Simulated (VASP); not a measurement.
# ZrCu5 (F-43m) in VASP: notebook

The runs below take ZrCu5 through single point, with r2SCAN.

Everything below comes from runs of VASP 6.6.1. Logs are shortened: lines on timing, memory, paths and dates and some standing lists are left out, and cuts for length are marked.

### 1 The cell of the first run

Symmetry: F-43m, No. 216, cubic system. Conventional cell: a = 6.828 Å, b = 6.828 Å, c = 6.828 Å, α = 90.00°, β = 90.00°, γ = 90.00°. Within 3.7 Å of Zr (site symmetry -43m) lie 16 Cu at 2.83 to 2.96 Å. Within 3.7 Å of Cu (site symmetry -43m) lie 12 Cu at 2.83 Å and 4 Zr at 2.96 Å. Within 3.2 Å of Cu (site symmetry 3m) lie 9 Cu at 2.40 to 2.83 Å and 3 Zr at 2.83 Å.

### 2 Single point, r2SCAN

POSCAR reads:

```
ZrCu5
1.0
    0.0000000000      3.4140460513      3.4140460513
    3.4140460513      0.0000000000      3.4140460513
    3.4140460513      3.4140460513      0.0000000000
Zr Cu
1 5
Direct
    0.0000000000      0.0000000000      0.0000000000
    0.2500000000      0.2500000000      0.2500000000
    0.6241518620      0.6241518620      0.6241518620
    0.1275444141      0.6241518620      0.6241518620
    0.6241518620      0.6241518620      0.1275444141
    0.6241518620      0.1275444141      0.6241518620
```

INCAR.step1 reads:

```
SYSTEM = ZrCu5
PREC     = Accurate       ! precision mode
ENCUT    = 520            ! plane-wave cutoff, eV
ISMEAR   = -1             ! smearing method
SIGMA    = 0.1            ! smearing width, eV
LREAL    = .FALSE.        ! projectors in reciprocal space
LASPH    = .TRUE.         ! aspherical terms in the spheres
NELM     = 60             ! most SCF steps
NBANDS   = 42             ! bands
GGA      = PE             ! functional
ALGO     = Normal         ! electronic algorithm
EDIFF    = 1E-4           ! SCF threshold, eV
LWAVE    = .TRUE.         ! write WAVECAR
LCHARG   = .FALSE.        ! write CHGCAR
```

INCAR.step2 reads:

```
SYSTEM = ZrCu5
PREC     = Accurate       ! precision mode
ENCUT    = 520            ! plane-wave cutoff, eV
EDIFF    = 1E-7           ! SCF threshold, eV
ISMEAR   = -1             ! smearing method
SIGMA    = 0.1            ! smearing width, eV
LREAL    = .FALSE.        ! projectors in reciprocal space
LASPH    = .TRUE.         ! aspherical terms in the spheres
NELM     = 60             ! most SCF steps
ALGO     = Normal         ! electronic algorithm
ISIF     = 2              ! what is computed and relaxed
LWAVE    = .FALSE.        ! write WAVECAR
LCHARG   = .FALSE.        ! write CHGCAR
METAGGA  = R2SCAN         ! meta-GGA
LMIXTAU  = .TRUE.       
NBANDS   = 42             ! bands
ISTART   = 1
```

KPOINTS reads:

```
regular mesh
0
G
  8 8 8
  0 0 0
```

Potentials or basis: VASP PAW PBE potentials, release 64 (Zr_sv, Cu).

Launch:

```console
$ cat potpaw_PBE.64/Zr_sv/POTCAR potpaw_PBE.64/Cu/POTCAR > POTCAR
$ cp INCAR.step1 INCAR
$ mpirun -np 1 vasp_std > vasp.out
$ cp INCAR.step2 INCAR
$ mpirun -np 1 vasp_std > vasp.out
```

OUTCAR:

```text
SYSTEM = ZrCu5
   PREC = Accurate
   ENCUT = 520
   EDIFF = 1E-7
   ISMEAR = -1
   LREAL = .FALSE.
   LASPH = .TRUE.
   NELM = 60
   ISIF = 2
   METAGGA = R2SCAN
   ISTART = 1

 ion  position               nearest neighbor table
   1  0.000  0.000  0.000-   4 2.83   5 2.83   6 2.83   3 2.83   3 2.83   3 2.83   6 2.83   4 2.83
                             4 2.83   5 2.83   6 2.83   5 2.83   2 2.96   2 2.96   2 2.96   2 2.96
   2  0.250  0.250  0.250-   1 2.96   1 2.96   1 2.96   1 2.96
   3  0.624  0.624  0.624-   4 2.40   5 2.40   6 2.40   4 2.43   6 2.43   5 2.43   1 2.83   1 2.83
                             1 2.83
   4  0.128  0.624  0.624-   3 2.40   5 2.40   6 2.40   6 2.43   5 2.43   3 2.43   1 2.83   1 2.83
                             1 2.83
   5  0.624  0.624  0.128-   3 2.40   4 2.40   6 2.40   6 2.43   4 2.43   3 2.43   1 2.83   1 2.83
                             1 2.83
   6  0.624  0.128  0.624-   3 2.40   4 2.40   5 2.40   4 2.43   5 2.43   3 2.43   1 2.83   1 2.83
                             1 2.83

  LATTYP: Found a face centered cubic cell.
 ALAT       =     6.8280921026

  Lattice vectors:

 A1 = (   0.0000000000,   3.4140460513,   3.4140460513)
 A2 = (   3.4140460513,   0.0000000000,   3.4140460513)
 A3 = (   3.4140460513,   3.4140460513,   0.0000000000)

Analysis of symmetry for initial positions (statically):
=====================================================================
 Subroutine PRICEL returns:
 Original cell was already a primitive cell.

 Routine SETGRP: Setting up the symmetry group for a
 face centered cubic supercell.

 Subroutine GETGRP returns: Found 24 space group operations
 (whereof 24 operations were pure point group operations)
 out of a pool of 48 trial point group operations.

The static configuration has the point symmetry T_d .

Analysis of symmetry for dynamics (positions and initial velocities):
=====================================================================
 Subroutine PRICEL returns:
 Original cell was already a primitive cell.

 Routine SETGRP: Setting up the symmetry group for a
 face centered cubic supercell.

 Subroutine GETGRP returns: Found 24 space group operations
 (whereof 24 operations were pure point group operations)
 out of a pool of 48 trial point group operations.

The dynamic configuration has the point symmetry T_d .

 Subroutine INISYM returns: Found 24 space group operations
 (whereof 24 operations are pure point group operations),
 and found     1 'primitive' translations

[... 104 lines left out ...]
   EDIFFG = 0.1E-05   stopping-criterion for IOM
   NSW    =      0    number of steps for IOM
   IBRION =     -1    ionic relax: 0-MD 1-quasi-New 2-CG
   NFREE  =      0    steps in history (QN), initial steepest desc. (CG)
   ISIF   =      2    stress and relaxation
   ISYM   =      2    0-nonsym 1-usesym 2-fastsym
   POTIM  = 0.5000    time-step for ionic-motion
   TEBEG  =    0.0;   TEEND  =   0.0 temperature during run
   PSTRESS=    0.0 pullay stress
   NELECT =      67.0000    total number of electrons
   NUPDOWN=      -1.0000    fix difference up-down
   EMIN   =  10.00;   EMAX   =-10.00  energy-range for DOS
   EFERMI =   0.00;   METHOD = LEGACY
   ISMEAR =    -1;   SIGMA  =   0.10  broadening in eV -4-tet -1-fermi 0-gaus
   EFERMI_NEDOS =   21; number of points for ismear=-14 and -15
   IALGO  =     38    algorithm
   IMIX   =      4    mixing-type and parameters
     AMIX     =   0.40;   BMIX     =  1.00
     AMIX_MAG =   1.60;   BMIX_MAG =  1.00
  volume/ion in A,a.u.               =      13.26        89.51
  Fermi-wavevector in a.u.,A,eV,Ry     =   1.545802  2.921141 32.511152  2.389502
  Thomas-Fermi vector in A             =   2.651128
   LORBIT       =      0    0 simple, 1 ext, 2 COOP (PROOUT), +10 PAW based schemes
   METAGGA = R2SCAN    functional components
   LHFCALC =     F    Hartree Fock is set to
   AEXX    =    0.0000 exact exchange contribution
   IVDW    =     0    specifies the selected vdW correction
   LEPSILON=     F    determine dielectric tensor
   LRPA    =     F    only Hartree local field effects (RPA)
 non-spin polarized calculation
  energy-cutoff  :      520.00
  volume of cell :       79.59
 maximum number of plane-waves:      2164
   NGX = 17   NGY = 17   NGZ = 17

 number of electron      67.0000054 magnetization

 Free energy of the ion-electron system (eV)
  ---------------------------------------------------
  ext. energy  EPLUGINS =         0.00000000
  ---------------------------------------------------
  free energy    TOTEN  =       -77.72396013 eV

  energy without entropy =      -77.63598346  energy(sigma->0) =      -77.67997180

 E-fermi :   8.4096     XC(G=0): -13.5077

 val. band max:        8.4015081615   @ k =   0.2500   0.0000   0.0000
 cond. band min:       8.4645572694   @ k =   0.5000   0.3750   0.1250
 fundamental gap:      0.0630491080
 Fermi energy:         8.4095763193

 k-point     1 :       0.0000    0.0000    0.0000
  band No.  band energies     occupation
      1     -42.6942      2.00000
      2     -20.0256      2.00000
      3     -20.0256      2.00000
      4     -20.0256      2.00000
      5      -0.9116      2.00000
      6       2.7919      2.00000
[... 1069 lines left out ...]
     41      15.5470      0.00000
     42      16.1335      0.00000

 [... further k-points ...]

------------------------ aborting loop because EDIFF is reached ----------------------------------------

  FORCE on cell =-STRESS in cart. coord.  units (eV):
  Direction    XX          YY          ZZ          XY          YZ          ZX
  --------------------------------------------------------------------------------------
  -------------------------------------------------------------------------------------
  Total        0.0960704      0.0960704      0.0960704      0.0000000     -0.0000000     -0.0000000
  in kB        1.9340240      1.9340240      1.9340240      0.0000000     -0.0000000     -0.0000000
  external PRESSURE =       1.9340240 kB  Pullay stress =       0.0000000 kB

 VOLUME and BASIS-vectors are now :
 -----------------------------------------------------------------------------
  energy-cutoff  :      520.00
  volume of cell :       79.59
      direct lattice vectors                 reciprocal lattice vectors
     0.000000000  3.414046051  3.414046051    -0.146453795  0.146453795  0.146453795
     3.414046051  0.000000000  3.414046051     0.146453795 -0.146453795  0.146453795
     3.414046051  3.414046051  0.000000000     0.146453795  0.146453795 -0.146453795

 POSITION                                       TOTAL-FORCE (eV/Angst)
 -----------------------------------------------------------------------------------
      0.00000      0.00000      0.00000        -0.000000     -0.000000      0.000000
      1.70702      1.70702      1.70702        -0.000000     -0.000000      0.000000
      4.26177      4.26177      4.26177         0.001331      0.001331      0.001331
      4.26177      2.56633      2.56633         0.001331     -0.001331     -0.001331
      2.56633      2.56633      4.26177        -0.001331     -0.001331      0.001331
      2.56633      4.26177      2.56633        -0.001331      0.001331     -0.001331
 -----------------------------------------------------------------------------------
    total drift:                                0.000009      0.000009      0.000009

  FREE ENERGIE OF THE ION-ELECTRON SYSTEM (eV)
  ---------------------------------------------------
  free  energy   TOTEN  =       -77.7239601342 eV

  energy  without entropy=      -77.6359834617  energy(sigma->0) =      -77.67997180
```

Run time: 3.2 min. Hardware: 1 thread of Intel Xeon 6975P-C (Granite Rapids), shared host; peak memory 0.26 GiB.

What came out:

```yaml
Free_energy: -77.7240 eV
Pressure: 0.2 GPa
Band_gap_on_the_k_mesh: zero (an odd number of electrons rules out a gap without spin polarisation)
```

Forces in eV/Å, atoms in the order of the input:
```
Zr   0.000  0.000  0.000
Cu   0.000  0.000  0.000
Cu   0.001  0.001  0.001
Cu   0.001 -0.001 -0.001
Cu  -0.001 -0.001  0.001
Cu  -0.001  0.001 -0.001
```

Caveat: the PAW data sets were made with another functional, which shifts forces and pressure a little.

### 3 Single point, r2SCAN

This run uses another cell than the first one, of 12.47 Å³/atom.

POSCAR reads:

```
ZrCu5
1.0
    0.0000000000      3.3443520900      3.3443520900
    3.3443520900      0.0000000000      3.3443520900
    3.3443520900      3.3443520900      0.0000000000
Zr Cu
1 5
Direct
    0.0000000000      0.0000000000      0.0000000000
    0.2500000000      0.2500000000      0.2500000000
    0.6241518625      0.6241518625      0.6241518625
    0.1275444125      0.6241518625      0.6241518625
    0.6241518625      0.6241518625      0.1275444125
    0.6241518625      0.1275444125      0.6241518625
```

INCAR.step1 reads:

```
PREC = Accurate
ENCUT = 520
ISMEAR = -1
SIGMA = 0.1
LREAL = False
LASPH = True
NELM = 100
NBANDS = 42
GGA = PE
ALGO = Normal
EDIFF = 1E-4
LWAVE = True
LCHARG = False
```

INCAR.step2 reads:

```
PREC = Accurate
ENCUT = 520
EDIFF = 1E-6
ISMEAR = -1
SIGMA = 0.1
LREAL = False
LASPH = True
NELM = 100
ALGO = Normal
ISIF = 2
LWAVE = False
LCHARG = False
METAGGA = R2SCAN
LMIXTAU = True
NBANDS = 42
ISTART = 1
```

KPOINTS reads:

```
regular mesh
0
Gamma
  9 9 9
```

Potentials or basis: VASP PAW PBE potentials, release 64 (Zr_sv, Cu).

Launch:

```console
$ cat potpaw_PBE.64/Zr_sv/POTCAR potpaw_PBE.64/Cu/POTCAR > POTCAR
$ cp INCAR.step1 INCAR
$ mpirun -np 1 vasp_std > vasp.out
$ cp INCAR.step2 INCAR
$ mpirun -np 1 vasp_std > vasp.out
```

OUTCAR:

```text
PREC = Accurate
   ENCUT = 520
   EDIFF = 1E-6
   ISMEAR = -1
   LREAL = False
   LASPH = True
   NELM = 100
   ISIF = 2
   METAGGA = R2SCAN
   ISTART = 1

 ion  position               nearest neighbor table
   1  0.000  0.000  0.000-   3 2.77   5 2.77   6 2.77   3 2.77   4 2.77   5 2.77   3 2.77   4 2.77
                             6 2.77   4 2.77   6 2.77   5 2.77   2 2.90   2 2.90   2 2.90   2 2.90
   2  0.250  0.250  0.250-   4 2.77   5 2.77   6 2.77   3 2.77   4 2.77   6 2.77   3 2.77   4 2.77
                             5 2.77   3 2.77   5 2.77   6 2.77   1 2.90   1 2.90   1 2.90   1 2.90
   3  0.624  0.624  0.624-   4 2.35   5 2.35   6 2.35   4 2.38   6 2.38   5 2.38   2 2.77   2 2.77
                             2 2.77   1 2.77   1 2.77   1 2.77
   4  0.128  0.624  0.624-   3 2.35   5 2.35   6 2.35   6 2.38   5 2.38   3 2.38   2 2.77   2 2.77
                             2 2.77   1 2.77   1 2.77   1 2.77
   5  0.624  0.624  0.128-   3 2.35   4 2.35   6 2.35   6 2.38   4 2.38   3 2.38   2 2.77   2 2.77
                             2 2.77   1 2.77   1 2.77   1 2.77
   6  0.624  0.128  0.624-   3 2.35   4 2.35   5 2.35   4 2.38   5 2.38   3 2.38   2 2.77   2 2.77
                             2 2.77   1 2.77   1 2.77   1 2.77

  LATTYP: Found a face centered cubic cell.
 ALAT       =     6.6887041800

  Lattice vectors:

[... 193 lines left out ...]
  band No.  band energies     occupation
      1     -41.7230      2.00000
      2     -19.0953      2.00000
      3     -19.0953      2.00000
      4     -19.0953      2.00000
      5      -0.5430      2.00000
      6       3.1764      2.00000
[... 1069 lines left out ...]
     41      17.8810      0.00000
     42      18.5607      0.00000

 [... further k-points ...]

------------------------ aborting loop because EDIFF is reached ----------------------------------------

  FORCE on cell =-STRESS in cart. coord.  units (eV):
  Direction    XX          YY          ZZ          XY          YZ          ZX
  --------------------------------------------------------------------------------------
  -------------------------------------------------------------------------------------
  Total        5.2560447      5.2560447      5.2560447      0.0000000     -0.0000000      0.0000000
  in kB      112.5650730    112.5650730    112.5650730      0.0000000     -0.0000000      0.0000000
  external PRESSURE =     112.5650730 kB  Pullay stress =       0.0000000 kB

 VOLUME and BASIS-vectors are now :
 -----------------------------------------------------------------------------
  energy-cutoff  :      520.00
  volume of cell :       74.81
      direct lattice vectors                 reciprocal lattice vectors
     0.000000000  3.344352090  3.344352090    -0.149505790  0.149505790  0.149505790
     3.344352090  0.000000000  3.344352090     0.149505790 -0.149505790  0.149505790
     3.344352090  3.344352090  0.000000000     0.149505790  0.149505790 -0.149505790

 POSITION                                       TOTAL-FORCE (eV/Angst)
 -----------------------------------------------------------------------------------
      0.00000      0.00000      0.00000         0.000000      0.000000      0.000000
      1.67218      1.67218      1.67218         0.000000      0.000000      0.000000
      4.17477      4.17477      4.17477         0.001474      0.001474      0.001474
      4.17477      2.51394      2.51394         0.001474     -0.001474     -0.001474
      2.51394      2.51394      4.17477        -0.001474     -0.001474      0.001474
      2.51394      4.17477      2.51394        -0.001474      0.001474     -0.001474
 -----------------------------------------------------------------------------------
    total drift:                                0.000005      0.000005      0.000006

  FREE ENERGIE OF THE ION-ELECTRON SYSTEM (eV)
  ---------------------------------------------------
  free  energy   TOTEN  =       -77.5563716572 eV

  energy  without entropy=      -77.4648813412  energy(sigma->0) =      -77.51062650
```

OUTCAR.step1:

```text
PREC = Accurate
   ENCUT = 520
   ISMEAR = -1
   LREAL = False
   LASPH = True
   NELM = 100
[... 1320 lines left out ...]
      4.17477      2.51394      2.51394         0.023411     -0.023411     -0.023411
      2.51394      2.51394      4.17477        -0.023411     -0.023411      0.023411
      2.51394      4.17477      2.51394        -0.023411      0.023411     -0.023411
 -----------------------------------------------------------------------------------
    total drift:                                0.000000      0.000000      0.000001

  FREE ENERGIE OF THE ION-ELECTRON SYSTEM (eV)
  ---------------------------------------------------
  free  energy   TOTEN  =       -27.6020510401 eV

  energy  without entropy=      -27.5051150796  energy(sigma->0) =      -27.55358306
```

OSZICAR.step1:

```text
N       E                     dE             d eps       ncg     rms          rms(c)
DAV:   1     0.696649260115E+03    0.69665E+03   -0.29625E+04  2940   0.270E+03
DAV:   2     0.599587681889E+02   -0.63669E+03   -0.61399E+03  3012   0.522E+02
DAV:   3    -0.279068835971E+02   -0.87866E+02   -0.82946E+02  3138   0.232E+02
DAV:   4    -0.338767218139E+02   -0.59698E+01   -0.58410E+01  4922   0.647E+01
DAV:   5    -0.340731256120E+02   -0.19640E+00   -0.19595E+00  4670   0.974E+00    0.264E+01
DAV:   6    -0.328487601946E+02    0.12244E+01   -0.72954E+01  3390   0.161E+02    0.138E+01
DAV:   7    -0.275798081740E+02    0.52690E+01   -0.18858E+01  3698   0.856E+01    0.400E+00
DAV:   8    -0.278262129206E+02   -0.24640E+00   -0.29601E+00  4320   0.420E+01    0.427E+00
DAV:   9    -0.276578147554E+02    0.16840E+00   -0.57294E-01  4122   0.273E+01    0.222E+00
DAV:  10    -0.276045360121E+02    0.53279E-01   -0.30500E-01  4112   0.826E+00    0.540E-01
DAV:  11    -0.276094673822E+02   -0.49314E-02   -0.63753E-02  3806   0.405E+00    0.626E-01
DAV:  12    -0.276017520273E+02    0.77154E-02   -0.20868E-02  3626   0.259E+00    0.312E-02
DAV:  13    -0.276021294199E+02   -0.37739E-03   -0.33449E-03  4624   0.485E-01    0.109E-01
DAV:  14    -0.276020510401E+02    0.78380E-04   -0.17033E-04  2196   0.178E-01
   1 F= -.27602051E+02 E0= -.27553583E+02  d E =-.969360E-01
```

It took 3.3 min on 1 thread of Intel Xeon 6975P-C (Granite Rapids), shared host; peak memory 0.26 GiB.

What came out:

```
Free energy            : -77.5564 eV
Pressure               : 11.3 GPa
Band gap on the k mesh : zero (an odd number of electrons rules out a gap without spin polarisation)
```

Forces in eV/Å, atoms in the order of the input:
```
Zr   0.000  0.000  0.000
Cu   0.000  0.000  0.000
Cu   0.001  0.001  0.001
Cu   0.001 -0.001 -0.001
Cu  -0.001 -0.001  0.001
Cu  -0.001  0.001 -0.001
```

Levels at points of the mesh, in eV from the Fermi level:
```tsv
k point	band 31	band 32	band 33	band 34	band 35	band 36	band 37	band 38
(0.00, 0.00, 0.00)	-1.26	-1.26	-1.26	-0.32	0.25	0.25	4.04	4.04
```

Caveat: the cell stands under pressure; the PAW data sets were made with another functional, which shifts forces and pressure a little.

(Part 1 of 2 ends here.)

The gap in the log of VASP goes by the Fermi energy; the results here count the filled bands.